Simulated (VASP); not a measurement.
# Cu2P2O7 with r2SCAN: from relaxation to properties, part 9 of 9

Aim: relax Cu2P2O7, then compute properties on the relaxed cell. The start is a cell from a database of measured crystal structures.

VASP 6.6.1; r2SCAN, no spin polarisation; plane waves and PAW (Cu, P, O).

Still holding for the runs below: This run has no spin polarisation, although Cu can carry a moment. Oxides and halides of Cu are often magnetic insulators, and a metal at this level, without U or exact exchange, may be an artefact.

So far. Step 13 (Volume scan with r2SCAN (run 7)): The pressure falls from -7.13 to -10.13 GPa. The parabola predicted -10.13 GPa, which holds within 0.01 GPa. Step 15 (Fit for r2SCAN): The fitted volume lies +0.18 % from the relaxed one. At a finite cutoff and mesh the minimum of the energy and the zero of the stress don't quite coincide, and the relaxation stops at a threshold. The atoms bear forces along the scan, since they were held; freeing them would lower the modulus.

**16. Electric field gradients (r2SCAN) (continued)**

Parts of OUTCAR (step 16):

```text
   NELECT =     148.0000    total number of electrons

 E-fermi :   3.5462

 k-point     1 :       0.0000    0.0000    0.0000
  band No.  band energies     occupation
    ...
     70       2.5207      2.00000
     71       2.5251      2.00000
     72       2.7503      2.00000
     73       2.7556      2.00000
     74       3.5655      0.58409
     75       3.6259      0.02420
     76       4.1845      0.00000
     77       7.7339      0.00000
     78      10.0276      0.00000
     79      10.4795      0.00000
    ...

  Total        0.0956633      0.1106190      0.0031884      0.0000000      0.0000000      0.0377275
  in kB        0.6275055      0.7256074      0.0209144      0.0000000      0.0000000      0.2474741
  external PRESSURE =       0.4580091 kB  Pullay stress =       0.0000000 kB

 POSITION                                       TOTAL-FORCE (eV/Angst)
 -----------------------------------------------------------------------------------
      1.76643     -1.54911      4.33251        -0.004876      0.001649     -0.000438
      0.48878     -1.54911      8.51424         0.004876      0.001649      0.000438
      2.06464      1.54911      4.22257         0.004876     -0.001649      0.000438
      3.34229      1.54911      0.04083        -0.004876     -0.001649     -0.000438
      0.71736      0.06402      1.76600         0.001483     -0.001990      0.002735
      4.68957      0.06402      2.49740        -0.001483     -0.001990     -0.002735
      3.11371     -0.06402      6.78908        -0.001483      0.001990     -0.002735
     -0.85850     -0.06402      6.05767         0.001483      0.001990      0.002735
      2.70346     -3.72395      2.13170        -0.000000      0.006381      0.000000
      1.12760      3.72395      6.42337        -0.000000     -0.006381      0.000000
      1.47520      0.00164      3.11703        -0.002668      0.001780     -0.002530
      3.93173      0.00164      1.14637         0.002668      0.001780      0.002530
      2.35587     -0.00164      5.43804         0.002668     -0.001780      0.002530
     -0.10066     -0.00164      7.40871        -0.002668     -0.001780     -0.002530
      1.17772      1.27159      0.97385        -0.000147      0.001866      0.001342
      4.22921      1.27159      3.28955         0.000147      0.001866     -0.001342
      2.65335     -1.27159      7.58123         0.000147     -0.001866     -0.001342
     -0.39814     -1.27159      5.26552        -0.000147     -0.001866      0.001342
      0.86046     -1.22721      1.01658        -0.007344      0.000964      0.003448
      4.54646     -1.22721      3.24682         0.007344      0.000964     -0.003448
      2.97060      1.22721      7.53850         0.007344     -0.000964     -0.003448
     -0.71540      1.22721      5.30825        -0.007344     -0.000964      0.003448
 -----------------------------------------------------------------------------------
    total drift:                               -0.000000      0.000000      0.000000

  FREE ENERGIE OF THE ION-ELECTRON SYSTEM (eV)
  ---------------------------------------------------
  free  energy   TOTEN  =      -201.5374400983 eV

  energy  without entropy=     -201.5136728306  energy(sigma->0) =     -201.52555646

 Electric field gradients after diagonalization (V/A^2)
 (convention: |V_zz| > |V_xx| > |V_yy|)
----------------------------------------------------------------------
 ion       V_xx      V_yy      V_zz     asymmetry (V_yy - V_xx)/ V_zz
----------------------------------------------------------------------
   1      88.960    52.792  -141.752       0.255
   2      88.960    52.792  -141.752       0.255
   3      88.960    52.792  -141.752       0.255
   4      88.960    52.792  -141.752       0.255
   5     -43.803   -18.383    62.186       0.409
   6     -43.803   -18.383    62.186       0.409
   7     -43.803   -18.383    62.186       0.409
   8     -43.803   -18.383    62.186       0.409
   9     -82.503   -63.893   146.395       0.127
  10     -82.503   -63.893   146.395       0.127
  11      74.295    26.411  -100.706       0.475
  12      74.295    26.411  -100.706       0.475
  13      74.295    26.411  -100.706       0.475
  14      74.295    26.411  -100.706       0.475
  15     -87.075    -7.735    94.810       0.837
  16     -87.075    -7.735    94.810       0.837
  17     -87.075    -7.735    94.810       0.837
  18     -87.075    -7.735    94.810       0.837
  19     -76.333   -24.241   100.575       0.518
  20     -76.333   -24.241   100.575       0.518
  21     -76.333   -24.241   100.575       0.518
  22     -76.333   -24.241   100.575       0.518
----------------------------------------------------------------------

[... 10 parts as in an earlier step ...]

[... 7 further parts left out ...]
```

Numbers from this step:

```
SCF cycles              : 19
free energy (TOTEN)     : -201.5374 eV
energy at zero smearing : -201.5256 eV
Fermi energy            : 3.546 eV
pressure                : 0.04580 GPa
```

Electric field gradients, by row:

| atom | Vxx (V/Å²) | Vyy (V/Å²) | Vzz (V/Å²) | asymmetry |
| --- | --- | --- | --- | --- |
| Cu1 | 88.96 | 52.79 | -141.8 | 0.255 |
| Cu2 | 88.96 | 52.79 | -141.8 | 0.255 |
| Cu3 | 88.96 | 52.79 | -141.8 | 0.255 |
| Cu4 | 88.96 | 52.79 | -141.8 | 0.255 |
| P5 | -43.8 | -18.38 | 62.19 | 0.409 |
| P6 | -43.8 | -18.38 | 62.19 | 0.409 |
| P7 | -43.8 | -18.38 | 62.19 | 0.409 |
| P8 | -43.8 | -18.38 | 62.19 | 0.409 |
| O9 | -82.5 | -63.89 | 146.4 | 0.127 |
| O10 | -82.5 | -63.89 | 146.4 | 0.127 |
| O11 | 74.3 | 26.41 | -100.7 | 0.475 |
| O12 | 74.3 | 26.41 | -100.7 | 0.475 |
| O13 | 74.3 | 26.41 | -100.7 | 0.475 |
| O14 | 74.3 | 26.41 | -100.7 | 0.475 |
| O15 | -87.08 | -7.735 | 94.81 | 0.837 |
| O16 | -87.08 | -7.735 | 94.81 | 0.837 |
| O17 | -87.08 | -7.735 | 94.81 | 0.837 |
| O18 | -87.08 | -7.735 | 94.81 | 0.837 |
| O19 | -76.33 | -24.24 | 100.6 | 0.518 |
| O20 | -76.33 | -24.24 | 100.6 | 0.518 |
| O21 | -76.33 | -24.24 | 100.6 | 0.518 |
| O22 | -76.33 | -24.24 | 100.6 | 0.518 |

The largest gradient, 146.40 V/Å², sits on O9 and like sites; times the quadrupole moment of a nucleus that has one, it gives the coupling that NMR and NQR see.

**17. What came out**

- relaxed volume: 11.10 Å³/atom
- relaxed conventional cell a, b, c: 6.983, 8.163, 9.144 Å; angles 90.0, 110.4, 90.0°
- space group after relaxing, within 0.02 Å: C2/c (No. 15)
- band gap: none, a metal
- DOS at the Fermi level: 24.2 states/eV/cell
- bulk modulus from the fit: 198 GPa
- volume from the fit: 11.1 Å³/atom
- largest field gradient Vzz: 146.40 V/Å² on O9

**Reading.** With r2SCAN, Cu2P2O7 relaxes to 11.10 Å³/atom in space group C2/c (held by the symmetry of the run), comes out as a metal and has a bulk modulus of 198 GPa at fixed shape and positions, an upper bound. Against the listed cell the volume lies +1.2 % (a +1.3 %, b +0.6 %, c -0.2 %). Band structure (r2SCAN): Of the bands kept, 2 cross the Fermi level on this path. A metal found without U or exact exchange in such a compound may be an artefact of the functional and of the small cell. Magnetism was not tested. No search among competing phases was made, and a listed structure need not be the one stable at ambient conditions. All values are for a static lattice at zero temperature.

Wall times in the study that this comes from, which may hold more runs than are used here (VASP, r2SCAN, Cu2P2O7, 22 atoms, cutoff 520 eV), all on 8 MPI ranks of Intel Xeon 6975P-C (Granite Rapids), shared host:

| run | k-mesh | runs | wall time |
| --- | --- | --- | --- |
| cell relaxation | 5×5×3 | 2 | 3.8 to 36 min each |
| SCF | 5×5×3 | 7 | 2.6 to 3.6 min each |
| SCF and bands | 5×5×3 | 1 | 16 min |
| SCF and DOS | 7×7×4 | 1 | 9.8 min |
| SCF and field gradients | 5×5×3 | 1 | 3.4 min |

[Lines on the potential files, build, host, timing and source positions are cut from VASP's logs without a mark.]

[Logs are printed without paths, hosts, clocks, repeated set-up lines and the standing remarks that a program may print on its own settings, such as how far it seeks lower states.]

[Hosts, paths, dates, database ids (printed as entryN), source tags and the programs' standing remarks are cut or masked in the printed files.]

[A measured line is paired with the nearest computed mode of its activity, which favours agreement.]

[In band tables of VASP the shares of atoms and orbitals are scaled to a sum of 1 inside the atoms' spheres.]
